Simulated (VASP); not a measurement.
# TiHg (Cmmm) in VASP: single point with PBEsol

Aim: the single point of TiHg with PBEsol.

Program: VASP 6.6.1. These are calculated values, not measurements. Logs are shortened: lines on timing, memory, paths and dates and some standing lists are left out, and cuts for length are marked.

### 1 The cell of the first run

It takes space group Cmmm (No. 65, orthorhombic). The conventional cell has a = 4.122 Å, b = 4.388 Å, c = 4.041 Å, α = 90.00°, β = 90.00°, γ = 90.00°. Ti (site symmetry mmm) has 8 Hg at 2.89 to 2.98 Å and 4 Ti at 3.01 Å within 3.8 Å. Hg (site symmetry mmm) has 8 Ti at 2.89 to 2.98 Å and 4 Hg at 3.01 Å within 3.8 Å.

### 2 Single point, PBEsol (strain +0.0625 x Voigt [0, 0, 0, 0, 0, 1])

INCAR

```
SYSTEM = TiHg
  PREC = Accurate
  ENCUT = 520
  EDIFF = 1E-6
  ISMEAR = 0
  SIGMA = 0.15
  LREAL = .False.
  LASPH = .True.
  NELM = 60
  ALGO = Fast
  ISIF = 2
  LWAVE = .False.
  LCHARG = .False.
  GGA = PS
  NBANDS = 19
```

KPOINTS

```
Automatic mesh
0
Gamma
  16 16 12
  0 0 0
```

POSCAR

```
TiHg
1.0
    3.0090000000      0.0940312500      0.0000000000
    0.0940312500      3.0090000000      0.0000000000
    0.0000000000      0.0000000000      4.0410000000
Ti Hg
1 1
Direct
    0.5000000000      0.5000000000      0.5000000000
    0.0000000000      0.0000000000      0.0000000000
```

Potentials or basis: VASP PAW PBE potentials, release 64 (Ti_sv, Hg).

Started as:

```console
$ cat potpaw_PBE.64/Ti_sv/POTCAR potpaw_PBE.64/Hg/POTCAR > POTCAR
$ mpirun -np 1 vasp_std > vasp.out
```

OUTCAR:

```text
SYSTEM = TiHg
   PREC = Accurate
   ENCUT = 520
   EDIFF = 1E-6
   ISMEAR = 0
   LREAL = .False.
   LASPH = .True.
   NELM = 60
   ISIF = 2
   GGA = PS

 ion  position               nearest neighbor table
   1  0.500  0.500  0.500-   2 2.89   2 2.89   2 2.89   2 2.89   2 2.98   2 2.98   2 2.98   2 2.98

   2  0.000  0.000  0.000-   1 2.89   1 2.89   1 2.89   1 2.89   1 2.98   1 2.98   1 2.98   1 2.98

  LATTYP: Found a base centered orthorhombic cell.
 ALAT       =     4.1223883401
 B/A-ratio  =     1.0645161290
 C/A-ratio  =     0.9802569934

  Lattice vectors:

 A1 = (  -0.0940312500,  -3.0090000000,   0.0000000000)
 A2 = (   3.0090000000,   0.0940312500,   0.0000000000)
 A3 = (   0.0000000000,   0.0000000000,   4.0410000000)

Analysis of symmetry for initial positions (statically):
=====================================================================
 Subroutine PRICEL returns:
 Original cell was already a primitive cell.

 Routine SETGRP: Setting up the symmetry group for a
 base centered orthorhombic supercell.

 Subroutine GETGRP returns: Found  8 space group operations
 (whereof  8 operations were pure point group operations)
 out of a pool of  8 trial point group operations.

The static configuration has the point symmetry D_2h.

Analysis of symmetry for dynamics (positions and initial velocities):
=====================================================================
 Subroutine PRICEL returns:
 Original cell was already a primitive cell.

 Routine SETGRP: Setting up the symmetry group for a
 base centered orthorhombic supercell.

 Subroutine GETGRP returns: Found  8 space group operations
 (whereof  8 operations were pure point group operations)
 out of a pool of  8 trial point group operations.

The dynamic configuration has the point symmetry D_2h.

 Subroutine INISYM returns: Found  8 space group operations
 (whereof  8 operations are pure point group operations),
 and found     1 'primitive' translations

----------------------------------------------------------------------------------------

                                     Primitive cell

  volume of cell :      36.5518

  direct lattice vectors                    reciprocal lattice vectors
     3.009000000  0.094031250  0.000000000     0.332661189 -0.010395662  0.000000000
[... 81 lines left out ...]
   LNONCOLLINEAR =      F non collinear calculations
   LSORBIT =      F    spin-orbit coupling
   LASPH  =      T    aspherical Exc in radial PAW
   ENCUT  =  520.0 eV  38.22 Ry    6.18 a.u.   5.60  5.60  7.51*2*pi/ulx,y,z
   NELM   =     60;   NELMIN=  2; NELMDL= -5     # of ELM steps
   EDIFF  = 0.1E-05   stopping-criterion for ELM
   LREAL  =      F    real-space projection
   EDIFFG = 0.1E-04   stopping-criterion for IOM
   NSW    =      0    number of steps for IOM
   IBRION =     -1    ionic relax: 0-MD 1-quasi-New 2-CG
   NFREE  =      0    steps in history (QN), initial steepest desc. (CG)
   ISIF   =      2    stress and relaxation
   ISYM   =      2    0-nonsym 1-usesym 2-fastsym
   POTIM  = 0.5000    time-step for ionic-motion
   TEBEG  =    0.0;   TEEND  =   0.0 temperature during run
   PSTRESS=    0.0 pullay stress
   NELECT =      24.0000    total number of electrons
   NUPDOWN=      -1.0000    fix difference up-down
   EMIN   =  10.00;   EMAX   =-10.00  energy-range for DOS
   EFERMI =   0.00;   METHOD = LEGACY
   ISMEAR =     0;   SIGMA  =   0.15  broadening in eV -4-tet -1-fermi 0-gaus
   EFERMI_NEDOS =   21; number of points for ismear=-14 and -15
   IALGO  =     68    algorithm
   IMIX   =      4    mixing-type and parameters
     AMIX     =   0.40;   BMIX     =  1.00
     AMIX_MAG =   1.60;   BMIX_MAG =  1.00
  volume/ion in A,a.u.               =      18.28       123.33
  Fermi-wavevector in a.u.,A,eV,Ry     =   1.422904  2.688899 27.547116  2.024656
  Thomas-Fermi vector in A             =   2.543558
   LORBIT       =      0    0 simple, 1 ext, 2 COOP (PROOUT), +10 PAW based schemes
   GGA     = PS    functional components
   LHFCALC =     F    Hartree Fock is set to
   AEXX    =    0.0000 exact exchange contribution
   IVDW    =     0    specifies the selected vdW correction
   LEPSILON=     F    determine dielectric tensor
   LRPA    =     F    only Hartree local field effects (RPA)
 non-spin polarized calculation
 RMM-DIIS sequential band-by-band and
 Gauss-broadening in eV      SIGMA  =   0.15
  energy-cutoff  :      520.00
  volume of cell :       36.55
 maximum number of plane-waves:      1003
   NGX = 11   NGY = 11   NGZ = 15

 number of electron      23.9999998 magnetization

 Free energy of the ion-electron system (eV)
  ---------------------------------------------------
  ext. energy  EPLUGINS =         0.00000000
  ---------------------------------------------------
  free energy    TOTEN  =        -9.15201070 eV

  energy without entropy =       -9.12028778  energy(sigma->0) =       -9.13614924

 E-fermi :   6.2904     XC(G=0): -11.9507

 val. band max:        6.2897233908   @ k =   0.3125   0.2500   0.3333
 cond. band min:       6.2905804789   @ k =   0.2500   0.1250   0.1667
 fundamental gap:      0.0008570880
 Fermi energy:         6.2903553377

 k-point     1 :       0.0000    0.0000    0.0000
  band No.  band energies     occupation
      1     -50.5561      2.00000
      2     -27.0569      2.00000
      3     -26.7123      2.00000
      4     -26.6924      2.00000
      5      -3.1331      2.00000
      6      -2.2551      2.00000
[... 505 lines left out ...]
      6      -2.1886      2.00000
[... 11 lines left out ...]
     18      14.6153      0.00000
     19      14.8730      0.00000

 [... further k-points ...]

------------------------ aborting loop because EDIFF is reached ----------------------------------------

  FORCE on cell =-STRESS in cart. coord.  units (eV):
  Direction    XX          YY          ZZ          XY          YZ          ZX
  --------------------------------------------------------------------------------------
  -------------------------------------------------------------------------------------
  Total       -0.5810945     -0.5810945     -0.3639172     -0.5189915      0.0000000      0.0000000
  in kB      -25.4711416    -25.4711416    -15.9516016    -22.7489803      0.0000000      0.0000000
  external PRESSURE =     -22.2979616 kB  Pullay stress =       0.0000000 kB

 VOLUME and BASIS-vectors are now :
 -----------------------------------------------------------------------------
  energy-cutoff  :      520.00
  volume of cell :       36.55
      direct lattice vectors                 reciprocal lattice vectors
     3.009000000  0.094031250  0.000000000     0.332661189 -0.010395662  0.000000000
     0.094031250  3.009000000  0.000000000    -0.010395662  0.332661189  0.000000000
     0.000000000  0.000000000  4.041000000     0.000000000  0.000000000  0.247463499

 POSITION                                       TOTAL-FORCE (eV/Angst)
 -----------------------------------------------------------------------------------
      1.55152      1.55152      2.02050         0.000000     -0.000000      0.000000
      0.00000      0.00000      0.00000        -0.000000      0.000000      0.000000
 -----------------------------------------------------------------------------------
    total drift:                                0.000000      0.000000     -0.000000

  FREE ENERGIE OF THE ION-ELECTRON SYSTEM (eV)
  ---------------------------------------------------
  free  energy   TOTEN  =        -9.1520106951 eV

  energy  without entropy=       -9.1202877759  energy(sigma->0) =       -9.13614924
```

OSZICAR:

```text
N       E                     dE             d eps       ncg     rms          rms(c)
DAV:   1     0.236353081923E+03    0.23635E+03   -0.12994E+04 19554   0.146E+03
DAV:   2     0.541844258615E+01   -0.23093E+03   -0.22474E+03 19657   0.400E+02
DAV:   3    -0.999969247998E+01   -0.15418E+02   -0.15222E+02 31464   0.968E+01
DAV:   4    -0.105208398086E+02   -0.52115E+00   -0.51671E+00 23039   0.141E+01
[... 14 lines left out ...]
RMM:  19    -0.915200815062E+01   -0.33682E-05   -0.32042E-05 21251   0.193E-02    0.549E-02
RMM:  20    -0.915201103003E+01   -0.28794E-05   -0.24998E-05 19140   0.143E-02    0.568E-02
RMM:  21    -0.915201050090E+01    0.52912E-06   -0.15538E-05 20965   0.174E-02    0.468E-02
RMM:  22    -0.915201050288E+01   -0.19759E-08   -0.13340E-05 20361   0.174E-02    0.368E-02
RMM:  23    -0.915201069514E+01   -0.19226E-06   -0.86200E-06 19440   0.159E-02
   1 F= -.91520107E+01 E0= -.91361492E+01  d E =-.317229E-01
```

stdout:

```text
POSCAR found type information on POSCAR TiHg
 POSCAR found :  2 types and       2 ions
 scaLAPACK will be used
 -----------------------------------------------------------------------------
|                                                                             |
|                                                                             |
[... 47 lines left out ...]
WARNING in EDDRMM: call to ZHEGV failed, returncode =   8  4     18
WARNING in EDDRMM: call to ZHEGV failed, returncode =   6  3     12
WARNING in EDDRMM: call to ZHEGV failed, returncode =   6  3      5
WARNING in EDDRMM: call to ZHEGV failed, returncode =   6  3      7
WARNING in EDDRMM: call to ZHEGV failed, returncode =   6  3     10
WARNING in EDDRMM: call to ZHEGV failed, returncode =   8  4      8
WARNING in EDDRMM: call to ZHEGV failed, returncode =   6  3     15
WARNING in EDDRMM: call to ZHEGV failed, returncode =   8  4     12
```

Run time: 15 min. Hardware: 1 thread of Oxide Virtual Turin-like, shared host; peak memory 0.42 GiB.

What came out:

- Free energy: -9.1520 eV
- Pressure: -2.2 GPa
- Band gap on the k mesh: zero (bands 12 and 13 overlap by 1.30 eV)

Levels at points of the mesh, in eV from the Fermi level:
| k point | band 9 | band 10 | band 11 | band 12 | band 13 | band 14 | band 15 | band 16 |
| --- | --- | --- | --- | --- | --- | --- | --- | --- |
| (0.00, 0.00, 0.00) | -6.91 | -6.54 | -0.43 | -0.30 | 1.22 | 1.93 | 2.00 | 2.47 |
| (0.50, 0.00, 0.00) | -6.82 | -3.80 | -3.51 | -1.05 | -0.44 | 1.22 | 1.75 | 3.59 |
| (0.50, 0.50, 0.00) | -5.81 | -2.16 | -0.21 | 0.77 | 1.10 | 1.31 | 1.36 | 3.19 |
| (0.00, 0.00, 0.50) | -6.52 | -6.44 | -4.69 | -0.70 | 0.75 | 1.12 | 1.31 | 2.40 |
| (0.50, 0.00, 0.50) | -6.87 | -3.62 | -1.75 | -0.78 | -0.27 | 1.64 | 1.97 | 2.01 |
| (0.50, 0.50, 0.50) | -5.81 | -2.06 | -1.92 | -1.49 | 1.16 | 1.61 | 3.19 | 5.49 |

Caveat: the cell differs from its parent crystal (strain +0.0625 x Voigt [0, 0, 0, 0, 0, 1]); the PAW data sets were made with another functional, which shifts forces and pressure a little; spin-orbit coupling is left out, which moves the levels of the heavy elements.
